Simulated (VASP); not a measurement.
# NdSbO4 in VASP: single point with PBE

Aim: the single point of NdSbO4 with PBE.

All numbers are computed with VASP 6.6.1; they aren't measurements. Logs are shortened: lines on timing, memory, paths and dates and some standing lists are left out, and cuts for length are marked.

### 1 The cell of the first run

The typed cell holds 6 atoms: a = 6.554 Å, b = 6.554 Å, c = 4.080 Å, α = 71.86°, β = 71.86°, γ = 36.27°.

The cell was generated, and may not be a known phase.

### 2 Single point, PBE

File INCAR:

```
SYSTEM = NdSbO4
ALGO     = Normal         ! electronic algorithm
EDIFF    = 1E-6           ! SCF threshold, eV
ENCUT    = 600            ! plane-wave cutoff, eV
GGA      = PE             ! functional
GGA_COMPAT= .False.      
ISIF     = 2              ! what is computed and relaxed
ISMEAR   = 0              ! smearing method
LASPH    = .True.         ! aspherical terms in the spheres
LCHARG   = .False.        ! write CHGCAR
LMAXMIX  = 6              ! l up to which the mixer works
LREAL    = .False.        ! projectors in reciprocal space
LWAVE    = .False.        ! write WAVECAR
NBANDS   = 29             ! bands
NELM     = 200            ! most SCF steps
PREC     = Accurate       ! precision mode
SIGMA    = 0.15           ! smearing width, eV
```

File KPOINTS:

```
k-points
0
Gamma
  3 3 3
  0 0 0
```

File POSCAR:

```
NdSbO4
1.0
    0.0000000000      2.8851868971      5.8850304610
    2.8853710561      0.0000000000      5.8850304610
    2.8853710561      2.8851868971      0.0000000000
Nd Sb O
1 1 4
Direct
    0.7500000000      0.7500000000      0.7500000000
    0.0000000000      0.0000000000      0.0000000000
    0.5322789392      0.5322789392      0.9677210608
    0.9677210608      0.9677210608      0.5322789392
    0.1677721347      0.1677721347      0.8322278653
    0.8322278653      0.8322278653      0.1677721347
```

Potentials or basis: VASP PAW PBE potentials, release 64 (Nd_3, Sb, O), 4f in core.

Started as:

```console
> cat potpaw_PBE.64/Nd_3/POTCAR potpaw_PBE.64/Sb/POTCAR potpaw_PBE.64/O/POTCAR > POTCAR
> mpirun -np 1 vasp_std > vasp.out
```

OUTCAR:

```text
SYSTEM = NdSbO4
   EDIFF = 1E-6
   ENCUT = 600
   GGA = PE
   ISIF = 2
   ISMEAR = 0
   LASPH = .True.
   LREAL = .False.
   NELM = 200
   PREC = Accurate

 ion  position               nearest neighbor table
   1  0.750  0.750  0.750-   6 2.26   6 2.26   5 2.26   5 2.26   3 2.56   4 2.56   2 3.58   2 3.58
                             2 3.58   2 3.58
   2  0.000  0.000  0.000-   5 1.97   6 1.97   4 2.08   4 2.08   3 2.08   3 2.08   1 3.58   1 3.58
                             1 3.58   1 3.58
   3  0.532  0.532  0.968-   2 2.08   2 2.08   1 2.56
   4  0.968  0.968  0.532-   2 2.08   2 2.08   1 2.56
   5  0.168  0.168  0.832-   2 1.97   1 2.26   1 2.26
   6  0.832  0.832  0.168-   2 1.97   1 2.26   1 2.26

  LATTYP: Found a face centered orthorhombic cell.
 ALAT       =     5.7703737942
 B/A-ratio  =     1.0000638291
 C/A-ratio  =     2.0397397711

  Lattice vectors:

 A1 = (   2.8853710561,   0.0000000000,  -5.8850304610)
 A2 = (   0.0000000000,   2.8851868971,  -5.8850304610)
 A3 = (   2.8853710561,   2.8851868971,   0.0000000000)

Analysis of symmetry for initial positions (statically):
=====================================================================
 Subroutine PRICEL returns:
 Original cell was already a primitive cell.

 Routine SETGRP: Setting up the symmetry group for a
 face centered orthorhombic supercell.

 Subroutine GETGRP returns: Found  4 space group operations
 (whereof  4 operations were pure point group operations)
 out of a pool of  8 trial point group operations.

The static configuration has the point symmetry D_2 .

Analysis of symmetry for dynamics (positions and initial velocities):
=====================================================================
 Subroutine PRICEL returns:
 Original cell was already a primitive cell.

 Routine SETGRP: Setting up the symmetry group for a
 face centered orthorhombic supercell.

 Subroutine GETGRP returns: Found  4 space group operations
 (whereof  4 operations were pure point group operations)
 out of a pool of  8 trial point group operations.

The dynamic configuration has the point symmetry D_2 .

 Subroutine INISYM returns: Found  4 space group operations
 (whereof  4 operations are pure point group operations),
 and found     1 'primitive' translations

----------------------------------------------------------------------------------------

                                     Primitive cell

  volume of cell :      97.9838

  direct lattice vectors                    reciprocal lattice vectors
     0.000000000  2.885186897  5.885030461    -0.173287938  0.173298999  0.084961327
     2.885371056  0.000000000  5.885030461     0.173287938 -0.173298999  0.084961327
     2.885371056  2.885186897  0.000000000     0.173287938  0.173298999 -0.084961327

  length of vectors
     6.554226648  6.554307718  4.080400662     0.259383267  0.259383267  0.259383267

  position of ions in fractional coordinates (direct lattice)
     0.750000000  0.750000000  0.750000000
     0.000000000  0.000000000  0.000000000
     0.532278939  0.532278939  0.967721061
     0.967721061  0.967721061  0.532278939
     0.167772135  0.167772135  0.832227865
     0.832227865  0.832227865  0.167772135

  ion indices of the primitive-cell ions
   primitive index   ion index
                 1           1
                 2           2
                 3           3
                 4           4
                 5           5
                 6           6

----------------------------------------------------------------------------------------

 KPOINTS: k-points

Automatic generation of k-mesh.
 Grid dimensions read from file:
 generate k-points for:    3    3    3

 Generating k-lattice:

  Cartesian coordinates                     Fractional coordinates (reciprocal lattice)
    -0.057762646  0.057766333  0.028320442     0.333333333 -0.000000000 -0.000000000
     0.057762646 -0.057766333  0.028320442     0.000000000  0.333333333  0.000000000
     0.057762646  0.057766333 -0.028320442     0.000000000  0.000000000  0.333333333

  Length of vectors
     0.086461089  0.086461089  0.086461089

  Shift w.r.t. Gamma in fractional coordinates (k-lattice)
     0.000000000  0.000000000  0.000000000

 Subroutine IBZKPT returns following result:
 ===========================================

 Found      8 irreducible k-points:

 Following reciprocal coordinates:
            Coordinates               Weight
  0.000000  0.000000  0.000000      1.000000
  0.333333 -0.000000 -0.000000      8.000000
  0.333333  0.333333  0.000000      2.000000
 -0.333333  0.333333  0.000000      4.000000
  0.333333  0.000000  0.333333      2.000000
 -0.333333  0.000000  0.333333      4.000000
  0.000000  0.333333  0.333333      2.000000
 -0.333333  0.333333  0.333333      4.000000
   k-points           NKPTS =      8   k-points in BZ     NKDIM =      8   number of bands    NBANDS=     29
   number of dos      NEDOS =    301   number of ions     NIONS =      6
   total plane-waves  NPLWV = 104976
   dimension x,y,z NGX =    54 NGY =   54 NGZ =   36
   dimension x,y,z NGXF=   108 NGYF=  108 NGZF=   72
   ions per type =               1   1   4
   NGX,Y,Z   is equivalent  to a cutoff of  13.70, 13.70, 14.67 a.u.
   NGXF,Y,Z  is equivalent  to a cutoff of  27.39, 27.39, 29.33 a.u.
 SYSTEM =  NdSbO4
   PREC   = accura    normal or accurate (medium, high low for compatibility)
   ISTART =      0    job   : 0-new  1-cont  2-samecut
   ICHARG =      2    charge: 1-file 2-atom 10-const
   ISPIN  =      1    spin polarized calculation?
   LNONCOLLINEAR =      F non collinear calculations
   LSORBIT =      F    spin-orbit coupling
   LASPH  =      T    aspherical Exc in radial PAW
   ENCUT  =  600.0 eV  44.10 Ry    6.64 a.u.  13.09 13.09  8.15*2*pi/ulx,y,z
   NELM   =    200;   NELMIN=  2; NELMDL= -5     # of ELM steps
   EDIFF  = 0.1E-05   stopping-criterion for ELM
   LREAL  =      F    real-space projection
   EDIFFG = 0.1E-04   stopping-criterion for IOM
   NSW    =      0    number of steps for IOM
   IBRION =     -1    ionic relax: 0-MD 1-quasi-New 2-CG
   NFREE  =      0    steps in history (QN), initial steepest desc. (CG)
   ISIF   =      2    stress and relaxation
   ISYM   =      2    0-nonsym 1-usesym 2-fastsym
   POTIM  = 0.5000    time-step for ionic-motion
   TEBEG  =    0.0;   TEEND  =   0.0 temperature during run
   PSTRESS=    0.0 pullay stress
   NELECT =      40.0000    total number of electrons
   NUPDOWN=      -1.0000    fix difference up-down
   EMIN   =  10.00;   EMAX   =-10.00  energy-range for DOS
   EFERMI =   0.00;   METHOD = LEGACY
   ISMEAR =     0;   SIGMA  =   0.15  broadening in eV -4-tet -1-fermi 0-gaus
   EFERMI_NEDOS =   21; number of points for ismear=-14 and -15
   IALGO  =     38    algorithm
   IMIX   =      4    mixing-type and parameters
     AMIX     =   0.40;   BMIX     =  1.00
     AMIX_MAG =   1.60;   BMIX_MAG =  1.00
  volume/ion in A,a.u.               =      16.33       110.20
  Fermi-wavevector in a.u.,A,eV,Ry     =   1.214442  2.294962 20.066810  1.474869
  Thomas-Fermi vector in A             =   2.349861
   LORBIT       =      0    0 simple, 1 ext, 2 COOP (PROOUT), +10 PAW based schemes
   GGA     = PE    functional components
   LHFCALC =     F    Hartree Fock is set to
   AEXX    =    0.0000 exact exchange contribution
   IVDW    =     0    specifies the selected vdW correction
   LEPSILON=     F    determine dielectric tensor
   LRPA    =     F    only Hartree local field effects (RPA)
 non-spin polarized calculation
 Gauss-broadening in eV      SIGMA  =   0.15
  energy-cutoff  :      600.00
  volume of cell :       97.98
 maximum number of plane-waves:      3292
 NGX is ok and might be reduce to    54
   NGX = 27   NGY = 27   NGZ = 17

 number of electron      40.0000003 magnetization

 Free energy of the ion-electron system (eV)
  ---------------------------------------------------
  ext. energy  EPLUGINS =         0.00000000
  ---------------------------------------------------
  free energy    TOTEN  =       -41.95137235 eV

  energy without entropy =      -41.95137235  energy(sigma->0) =      -41.95137235

 E-fermi :   2.8376     XC(G=0):  -9.4167

 val. band max:        2.1200855920   @ k =   0.0000   0.3333   0.3333
 cond. band min:       3.8327174076   @ k =   0.0000   0.0000   0.0000
 fundamental gap:      1.7126318156
 Fermi energy:         2.8376146983

 k-point     1 :       0.0000    0.0000    0.0000
  band No.  band energies     occupation
      1     -33.1518      2.00000
      2     -16.3080      2.00000
      3     -16.0681      2.00000
      4     -14.4783      2.00000
      5     -14.4783      2.00000
      6     -13.9322      2.00000
[... 21 lines left out ...]
     28      11.1316      0.00000
     29      12.4748      0.00000

 k-point     2 :       0.3333   -0.0000   -0.0000
  band No.  band energies     occupation
      1     -33.1337      2.00000
      2     -16.6406      2.00000
      3     -16.0979      2.00000
      4     -14.7938      2.00000
      5     -14.4585      2.00000
      6     -13.8753      2.00000
[... 21 lines left out ...]
     28      11.0414      0.00000
     29      11.8839      0.00000

 k-point     3 :       0.3333    0.3333    0.0000
  band No.  band energies     occupation
      1     -33.1517      2.00000
      2     -16.8029      2.00000
      3     -15.2510      2.00000
      4     -14.4796      2.00000
      5     -14.4796      2.00000
      6     -14.1321      2.00000
[... 21 lines left out ...]
     28      12.4057      0.00000
     29      12.6229      0.00000

 k-point     4 :      -0.3333    0.3333    0.0000
  band No.  band energies     occupation
      1     -33.1337      2.00000
      2     -16.7692      2.00000
      3     -16.0458      2.00000
      4     -14.4591      2.00000
      5     -14.4129      2.00000
      6     -13.9836      2.00000
[... 21 lines left out ...]
     28      11.3093      0.00000
     29      11.7857      0.00000

 k-point     5 :       0.3333    0.0000    0.3333
  band No.  band energies     occupation
      1     -33.1157      2.00000
      2     -16.5682      2.00000
      3     -16.5169      2.00000
      4     -15.0797      2.00000
      5     -14.6540      2.00000
      6     -13.4736      2.00000
[... 21 lines left out ...]
     28      10.7853      0.00000
     29      11.5519      0.00000

 k-point     6 :      -0.3333    0.0000    0.3333
  band No.  band energies     occupation
      1     -33.1157      2.00000
      2     -16.6782      2.00000
      3     -16.4354      2.00000
      4     -15.1839      2.00000
      5     -14.3505      2.00000
      6     -13.5612      2.00000
[... 21 lines left out ...]
     28      11.0066      0.00000
     29      11.5099      0.00000

 k-point     7 :       0.0000    0.3333    0.3333
  band No.  band energies     occupation
      1     -33.1157      2.00000
      2     -16.5681      2.00000
      3     -16.5169      2.00000
      4     -15.0796      2.00000
      5     -14.6541      2.00000
      6     -13.4735      2.00000
[... 21 lines left out ...]
     28      10.7854      0.00000
     29      11.5518      0.00000

 k-point     8 :      -0.3333    0.3333    0.3333
  band No.  band energies     occupation
      1     -33.1157      2.00000
      2     -16.6783      2.00000
      3     -16.4353      2.00000
      4     -15.1839      2.00000
      5     -14.3506      2.00000
      6     -13.5612      2.00000
[... 21 lines left out ...]
     28      11.0065      0.00000
     29      11.5100      0.00000

------------------------ aborting loop because EDIFF is reached ----------------------------------------

  FORCE on cell =-STRESS in cart. coord.  units (eV):
  Direction    XX          YY          ZZ          XY          YZ          ZX
  --------------------------------------------------------------------------------------
  -------------------------------------------------------------------------------------
  Total       -0.0805647     -0.0785398      0.1630477      0.0000000      0.0000000      0.0000000
  in kB       -1.3173500     -1.2842395      2.6660666      0.0000000      0.0000000      0.0000000
  external PRESSURE =       0.0214924 kB  Pullay stress =       0.0000000 kB

 VOLUME and BASIS-vectors are now :
 -----------------------------------------------------------------------------
  energy-cutoff  :      600.00
  volume of cell :       97.98
      direct lattice vectors                 reciprocal lattice vectors
     0.000000000  2.885186897  5.885030461    -0.173287938  0.173298999  0.084961327
     2.885371056  0.000000000  5.885030461     0.173287938 -0.173298999  0.084961327
     2.885371056  2.885186897  0.000000000     0.173287938  0.173298999 -0.084961327

 POSITION                                       TOTAL-FORCE (eV/Angst)
 -----------------------------------------------------------------------------------
      4.32806      4.32778      8.82755         0.000000      0.000000     -0.000000
      0.00000      0.00000      0.00000         0.000000     -0.000000     -0.000000
      4.32806      4.32778      6.26496        -0.000000      0.000000     -0.021551
      4.32806      4.32778     11.39014        -0.000000      0.000000      0.021551
      2.88537      2.88519      1.97469         0.000000      0.000000     -0.029162
      2.88537      2.88519      9.79537         0.000000      0.000000      0.029162
 -----------------------------------------------------------------------------------
    total drift:                                0.000011      0.000011     -0.000001

  FREE ENERGIE OF THE ION-ELECTRON SYSTEM (eV)
  ---------------------------------------------------
  free  energy   TOTEN  =       -41.9513723483 eV

  energy  without entropy=      -41.9513723483  energy(sigma->0) =      -41.95137235
```

Wall time 95 s (1 thread of Intel Xeon 8259CL, shared host); peak memory 0.33 GiB.

Results:

* Free energy: -41.9514 eV
* Pressure: 0.0 GPa
* Largest force: 0.029 eV/Å
* Band gap on the k mesh: 1.71 eV (least direct gap 2.14 eV)

Forces in eV/Å, atoms in the order of the input:
```
Nd   0.000  0.000  0.000
Sb   0.000  0.000  0.000
O    0.000  0.000 -0.022
O    0.000  0.000  0.022
O    0.000  0.000 -0.029
O    0.000  0.000  0.029
```

Caveat: the k points lie up to 0.54 Å⁻¹ apart; spin-orbit coupling is left out, which moves the levels of the heavy elements; the 4f electrons are frozen in the core, so they carry no moment and show no levels. Spin polarisation is off, so any magnetic state and its effect on volume and gap are missing.
